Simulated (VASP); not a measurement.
YPO4:

```
Y P O
1.0
    -3.44735    3.44735    3.01380
     3.44735   -3.44735    3.01380
     3.44735    3.44735   -3.01380
Y P O
2 2 8
Direct
  0.75000 0.25000 0.50000
  0.00000 0.00000 0.00000
  0.50000 0.50000 0.00000
  0.25000 0.75000 0.50000
  0.16610 0.34080 0.82530
  0.09080 0.76550 0.67470
  0.51550 0.34080 0.17470
  0.09080 0.41610 0.32530
  0.58390 0.90920 0.67470
  0.65920 0.83390 0.17470
  0.23450 0.90920 0.32530
  0.65920 0.48450 0.82530
```

| Quantity | Value |
| --- | --- |
| Program | VASP 6.6.1 |
| Task | relaxation of cell and atoms |
| Functional | PBEsol |
| Potentials or basis | VASP PAW PBE potentials, release 64 (Y_sv, P, O) |
| Cutoff | 600 eV |
| k mesh | 6 × 6 × 6 |
| Occupations | gaussian, width 0.02 eV |
| Spin | no spin polarisation |

At the start: pressure 0.1 GPa; volume 11.94 Å³/atom.

How do energy, volume and symmetry change on relaxing?

Over 11 steps the energy falls by 2.3 meV/atom and the volume is 11.84 Å³/atom (-0.8 %); space group I4_1/amd (No. 141, to 0.05 Å).

The path:
| step | energy change (eV) | largest force (eV/Å) | pressure (GPa) | volume (Å³) |
| --- | --- | --- | --- | --- |
| 1 | 0.0000 | 0.5444 | 0.06 | 143.27 |
| 2 | 0.0354 | 0.8566 | -3.68 | 143.36 |
| 3 | -0.0213 | 0.0581 | -1.44 | 143.30 |
| 4 | -0.0263 | 0.0056 | 0.72 | 141.38 |
| 5 | -0.0278 | 0.0190 | 0.01 | 141.99 |
| 6 | -0.0278 | 0.0183 | 0.04 | 141.97 |
| 7 | -0.0279 | 0.0073 | 0.04 | 141.98 |
| 8 | -0.0279 | 0.0021 | 0.04 | 141.99 |
| 9 | -0.0279 | 0.0080 | -0.04 | 142.05 |
| 10 | -0.0279 | 0.0057 | -0.02 | 142.04 |
| 11 | -0.0279 | 0.0010 | -0.01 | 142.05 |

Final structure:
```cif
data_structure
_symmetry_space_group_name_H-M 'P 1'
_symmetry_Int_Tables_number 1
_cell_length_a 5.7159
_cell_length_b 5.7159
_cell_length_c 5.7159
_cell_angle_alpha 106.017
_cell_angle_beta 106.017
_cell_angle_gamma 116.626
_cell_volume 142.05
loop_
_atom_site_label
_atom_site_type_symbol
_atom_site_fract_x
_atom_site_fract_y
_atom_site_fract_z
_atom_site_occupancy
Y1 Y 0.75000 0.25000 0.50000 1
Y2 Y 0.00000 0.00000 0.00000 1
P1 P 0.50000 0.50000 0.00000 1
P2 P 0.25000 0.75000 0.50000 1
O1 O 0.16321 0.33897 0.82424 1
O2 O 0.08897 0.76473 0.67576 1
O3 O 0.51473 0.33897 0.17576 1
O4 O 0.08897 0.41321 0.32424 1
O5 O 0.58679 0.91103 0.67576 1
O6 O 0.66103 0.83679 0.17576 1
O7 O 0.23527 0.91103 0.32424 1
O8 O 0.66103 0.48527 0.82424 1
```

Caveat: the PAW data sets were made with another functional, which shifts forces and pressure a little.

The PBEsol cell relaxation behind this (12 atoms in its input) needed 32 min on one MPI rank of AMD EPYC 7R13 (Zen 3). Command: `mpirun -np 1 vasp_std > vasp.out`. The host was shared, so the time is rough.
